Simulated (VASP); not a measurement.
# GdCu5 (P6/mmm) in VASP: single point with r2SCAN

Aim: the single point of GdCu5 with r2SCAN.

All numbers are computed with VASP 6.6.1; they aren't measurements. Logs are shortened: lines on timing, memory, paths and dates and some standing lists are left out, and cuts for length are marked.

## 1. The cell of the first run

It takes space group P6/mmm (No. 191, hexagonal). The conventional cell has a = 5.036 Å, b = 5.036 Å, c = 4.102 Å, α = 90.00°, β = 90.00°, γ = 120.00°. Within 3.3 Å of Cu (site symmetry -6m2) lie 9 Cu at 2.51 to 2.91 Å and 3 Gd at 2.91 Å. Cu (site symmetry mmm) has 8 Cu at 2.51 to 2.52 Å and 4 Gd at 3.25 Å within 3.3 Å. Gd (site symmetry 6/mmm) has 18 Cu at 2.91 to 3.25 Å within 3.8 Å.

## 2. Single point, r2SCAN, collinear spin, ferromagnetic start

The input, POSCAR:

```
GdCu5
1.0
    5.0359983000      0.0000000000      0.0000000000
   -2.5179991500      4.3613024600      0.0000000000
    0.0000000000      0.0000000000      4.1020000000
Cu Gd
5 1
Direct
    0.3333333300      0.6666666700      0.0000000000
    0.6666666700      0.3333333300      0.0000000000
    0.5000000000      0.0000000000      0.5000000000
    0.5000000000      0.5000000000      0.5000000000
    0.0000000000      0.5000000000      0.5000000000
    0.0000000000      0.0000000000      0.0000000000
```

The input, INCAR.step1:

```
SYSTEM = GdCu5
PREC = Accurate
ENCUT = 520
ISMEAR = 0
SIGMA = 0.05
LREAL = .FALSE.
LASPH = .TRUE.
NELM = 150
ISPIN = 2
MAGMOM = 0 0 0 0 0 7
LMAXMIX = 6
NBANDS = 50
GGA = PE
ALGO = Normal
EDIFF = 1E-4
LWAVE = .TRUE.
LCHARG = .FALSE.
```

The input, INCAR.step2:

```
SYSTEM = GdCu5
PREC = Accurate
ENCUT = 520
EDIFF = 1E-6
ISMEAR = 0
SIGMA = 0.05
LREAL = .FALSE.
LASPH = .TRUE.
NELM = 150
ALGO = Normal
ISIF = 2
LWAVE = .FALSE.
LCHARG = .FALSE.
ISPIN = 2
MAGMOM = 0 0 0 0 0 7
LORBIT = 11
LMAXMIX = 6
METAGGA = R2SCAN
LMIXTAU = .TRUE.
NBANDS = 50
ISTART = 1
```

The input, KPOINTS:

```
Automatic mesh
0
G
  4 4 5
  0 0 0
```

Potentials or basis: VASP PAW PBE potentials, release 64 (Cu, Gd).

Started as:

```bash
$ cat potpaw_PBE.64/Cu/POTCAR potpaw_PBE.64/Gd/POTCAR > POTCAR
$ cp INCAR.step1 INCAR
$ mpirun -np 1 vasp_std > vasp.out
$ cp INCAR.step2 INCAR
$ mpirun -np 1 vasp_std > vasp.out
```

OUTCAR:

```text
SYSTEM = GdCu5
   PREC = Accurate
   ENCUT = 520
   EDIFF = 1E-6
   ISMEAR = 0
   LREAL = .FALSE.
   LASPH = .TRUE.
   NELM = 150
   ISIF = 2
   ISPIN = 2
   LORBIT = 11
   METAGGA = R2SCAN
   ISTART = 1

 ion  position               nearest neighbor table
   1  0.333  0.667  0.000-   3 2.51   3 2.51   5 2.51   5 2.51   4 2.51   4 2.51   6 2.91   6 2.91
                             6 2.91
   2  0.667  0.333  0.000-   3 2.51   3 2.51   5 2.51   5 2.51   4 2.51   4 2.51   6 2.91   6 2.91
                             6 2.91
   3  0.500  0.000  0.500-   1 2.51   2 2.51   1 2.51   2 2.51   4 2.52   5 2.52   4 2.52   5 2.52

   4  0.500  0.500  0.500-   1 2.51   2 2.51   1 2.51   2 2.51   3 2.52   3 2.52   5 2.52   5 2.52

   5  0.000  0.500  0.500-   1 2.51   2 2.51   1 2.51   2 2.51   3 2.52   3 2.52   4 2.52   4 2.52

   6  0.000  0.000  0.000-   1 2.91   2 2.91   1 2.91   2 2.91   2 2.91   1 2.91

  LATTYP: Found a hexagonal cell.
 ALAT       =     5.0359983000
 C/A-ratio  =     0.8145356205

  Lattice vectors:

 A1 = (   5.0359983000,   0.0000000000,   0.0000000000)
 A2 = (  -2.5179991500,   4.3613024600,   0.0000000000)
 A3 = (   0.0000000000,   0.0000000000,   4.1020000000)

Analysis of symmetry for initial positions (statically):
=====================================================================
 Subroutine PRICEL returns:
 Original cell was already a primitive cell.

 Routine SETGRP: Setting up the symmetry group for a
 hexagonal supercell.

 Subroutine GETGRP returns: Found 24 space group operations
 (whereof 24 operations were pure point group operations)
 out of a pool of 24 trial point group operations.

The static configuration has the point symmetry D_6h.

Analysis of symmetry for dynamics (positions and initial velocities):
=====================================================================
 Subroutine PRICEL returns:
 Original cell was already a primitive cell.

 Routine SETGRP: Setting up the symmetry group for a
 hexagonal supercell.

 Subroutine GETGRP returns: Found 24 space group operations
 (whereof 24 operations were pure point group operations)
 out of a pool of 24 trial point group operations.

The dynamic configuration has the point symmetry D_6h.

[... 136 lines left out ...]
   LEPSILON=     F    determine dielectric tensor
   LRPA    =     F    only Hartree local field effects (RPA)
 spin polarized calculation
 Gauss-broadening in eV      SIGMA  =   0.05
  energy-cutoff  :      520.00
  volume of cell :       90.09
 maximum number of plane-waves:      2445
 NGX is ok and might be reduce to    40
   NGX = 19   NGY = 19   NGZ = 15

 number of electron      72.9999978 magnetization       8.0998248

 Free energy of the ion-electron system (eV)
  ---------------------------------------------------
  ext. energy  EPLUGINS =         0.00000000
  ---------------------------------------------------
  free energy    TOTEN  =       -96.12431405 eV

  energy without entropy =      -96.12037717  energy(sigma->0) =      -96.12234561

 E-fermi :   6.0822     XC(G=0): -12.7949

 val. band max:        6.0759490700   @ k =   0.2500  -0.0000   0.4000
 cond. band min:       6.1215344453   @ k =   0.5000  -0.0000   0.2000
 fundamental gap:      0.0455853753
 Fermi energy:         6.0821933926

 spin component 1

 k-point     1 :       0.0000    0.0000    0.0000
  band No.  band energies     occupation
      1     -41.0922      1.00000
      2     -17.7846      1.00000
      3     -17.7845      1.00000
      4     -17.7396      1.00000
      5      -2.8051      1.00000
      6       0.3934      1.00000
[... 601 lines left out ...]
     47      10.7974      0.00000
     48      13.0342      0.00000
 Fermi energy:         6.0821933926

 spin component 2

 k-point     1 :       0.0000    0.0000    0.0000
  band No.  band energies     occupation
      1     -37.2362      1.00000
      2     -15.0915      1.00000
      3     -15.0915      1.00000
      4     -15.0489      1.00000
      5      -2.5035      1.00000
      6       1.0586      1.00000
[... 601 lines left out ...]
     47      12.0812      0.00000
     48      13.6829      0.00000
 [bands above 48 left out]

------------------------ aborting loop because EDIFF is reached ----------------------------------------

  FORCE on cell =-STRESS in cart. coord.  units (eV):
  Direction    XX          YY          ZZ          XY          YZ          ZX
  --------------------------------------------------------------------------------------
  -------------------------------------------------------------------------------------
  Total       -0.9405884     -0.9405884     -1.8560838      0.0000000      0.0000000      0.0000000
  in kB      -16.7267956    -16.7267956    -33.0073545      0.0000000      0.0000000      0.0000000
  external PRESSURE =     -22.1536486 kB  Pullay stress =       0.0000000 kB

 VOLUME and BASIS-vectors are now :
 -----------------------------------------------------------------------------
  energy-cutoff  :      520.00
  volume of cell :       90.09
      direct lattice vectors                 reciprocal lattice vectors
     5.035998300  0.000000000  0.000000000     0.198570361  0.114644651  0.000000000
    -2.517999150  4.361302460  0.000000000     0.000000000  0.229289303  0.000000000
     0.000000000  0.000000000  4.102000000     0.000000000  0.000000000  0.243783520

 POSITION                                       TOTAL-FORCE (eV/Angst)
 -----------------------------------------------------------------------------------
     -0.00000      2.90753      0.00000        -0.000000     -0.000000      0.000000
      2.51800      1.45377      0.00000         0.000000     -0.000000      0.000000
      2.51800      0.00000      2.05100         0.000000      0.000000      0.000000
      1.25900      2.18065      2.05100         0.000000      0.000000      0.000000
     -1.25900      2.18065      2.05100         0.000000      0.000000      0.000000
      0.00000      0.00000      0.00000         0.000000      0.000000      0.000000
 -----------------------------------------------------------------------------------
    total drift:                               -0.000000     -0.000000     -0.000000

  FREE ENERGIE OF THE ION-ELECTRON SYSTEM (eV)
  ---------------------------------------------------
  free  energy   TOTEN  =       -96.1243140507 eV

  energy  without entropy=      -96.1203771659  energy(sigma->0) =      -96.12234561

 total charge

# of ion       s       p       d       f       tot
--------------------------------------------------
    1        0.519   0.394   9.160   0.000  10.073
    2        0.519   0.394   9.160   0.000  10.073
    3        0.487   0.403   9.158   0.000  10.048
    4        0.487   0.403   9.158   0.000  10.048
    5        0.487   0.403   9.158   0.000  10.048
    6        2.049   5.641   0.514   6.960  15.165
--------------------------------------------------
tot          4.548   7.636  46.309   6.960  65.453

 magnetization (x)

# of ion       s       p       d       f       tot
--------------------------------------------------
    1        0.003   0.036   0.013   0.000   0.051
    2        0.003   0.036   0.013   0.000   0.051
    3        0.005   0.023   0.071   0.000   0.099
    4        0.005   0.023   0.071   0.000   0.099
    5        0.005   0.023   0.071   0.000   0.099
    6       -0.003  -0.116   0.191   6.873   6.945
--------------------------------------------------
tot          0.019   0.024   0.428   6.873   7.344
```

OUTCAR.step1:

```text
SYSTEM = GdCu5
   PREC = Accurate
   ENCUT = 520
   ISMEAR = 0
   LREAL = .FALSE.
   LASPH = .TRUE.
[... 1473 lines left out ...]
      1.25900      2.18065      2.05100         0.000000      0.000000      0.000000
     -1.25900      2.18065      2.05100         0.000000      0.000000      0.000000
      0.00000      0.00000      0.00000         0.000000      0.000000      0.000000
 -----------------------------------------------------------------------------------
    total drift:                               -0.000000     -0.000000     -0.000000

  FREE ENERGIE OF THE ION-ELECTRON SYSTEM (eV)
  ---------------------------------------------------
  free  energy   TOTEN  =       -31.3353969930 eV

  energy  without entropy=      -31.3298485139  energy(sigma->0) =      -31.33262275
```

OSZICAR.step1:

```text
N       E                     dE             d eps       ncg     rms          rms(c)
DAV:   1     0.608286001979E+03    0.60829E+03   -0.28329E+04  3284   0.636E+03
[... 16 lines left out ...]
DAV:  18    -0.313403318080E+02    0.35894E-03   -0.12303E-04  1618   0.169E-01    0.107E+01
DAV:  19    -0.313395315521E+02    0.80026E-03   -0.38116E-04  2198   0.488E-01    0.948E+00
DAV:  20    -0.313382311669E+02    0.13004E-02   -0.68836E-04  2944   0.374E-01    0.791E+00
DAV:  21    -0.313372264678E+02    0.10047E-02   -0.62672E-04  2432   0.452E-01    0.673E+00
DAV:  22    -0.313357286197E+02    0.14978E-02   -0.26569E-03  4030   0.117E+00    0.368E+00
DAV:  23    -0.313353359778E+02    0.39264E-03   -0.12536E-03  3790   0.110E+00    0.161E+00
DAV:  24    -0.313353969930E+02   -0.61015E-04   -0.26393E-04  2348   0.286E-01
   1 F= -.31335397E+02 E0= -.31332623E+02  d E =-.554848E-02  mag=     7.9501
```

Run time: 12 min. Hardware: 1 thread of Intel Xeon Platinum 8259CL at 2.50GHz (Skylake/Cascade Lake), shared host; peak memory 0.33 GiB.

Results:

```yaml
Free_energy: -96.1243 eV
Pressure: -2.2 GPa
Net_moment: 8.10 μB per cell
Site_moments: Cu +0.05, +0.10; Gd +6.95 μB
Valence_electrons_inside_the_program's_atomic_spheres: Cu 10.07, 10.05; Gd 15.16
```

Stress tensor (GPa, compression positive):
```
-1.67  0.00  0.00
 0.00 -1.67  0.00
 0.00  0.00 -3.30
```

Caveat: the k points lie up to 0.36 Å⁻¹ apart; the PAW data sets were made with another functional, which shifts forces and pressure a little; spin-orbit coupling is left out, which moves the levels of the heavy elements; without U or exact exchange the f levels are misplaced, which can shift volumes. The state reached can hang on the start; a lower one may exist.
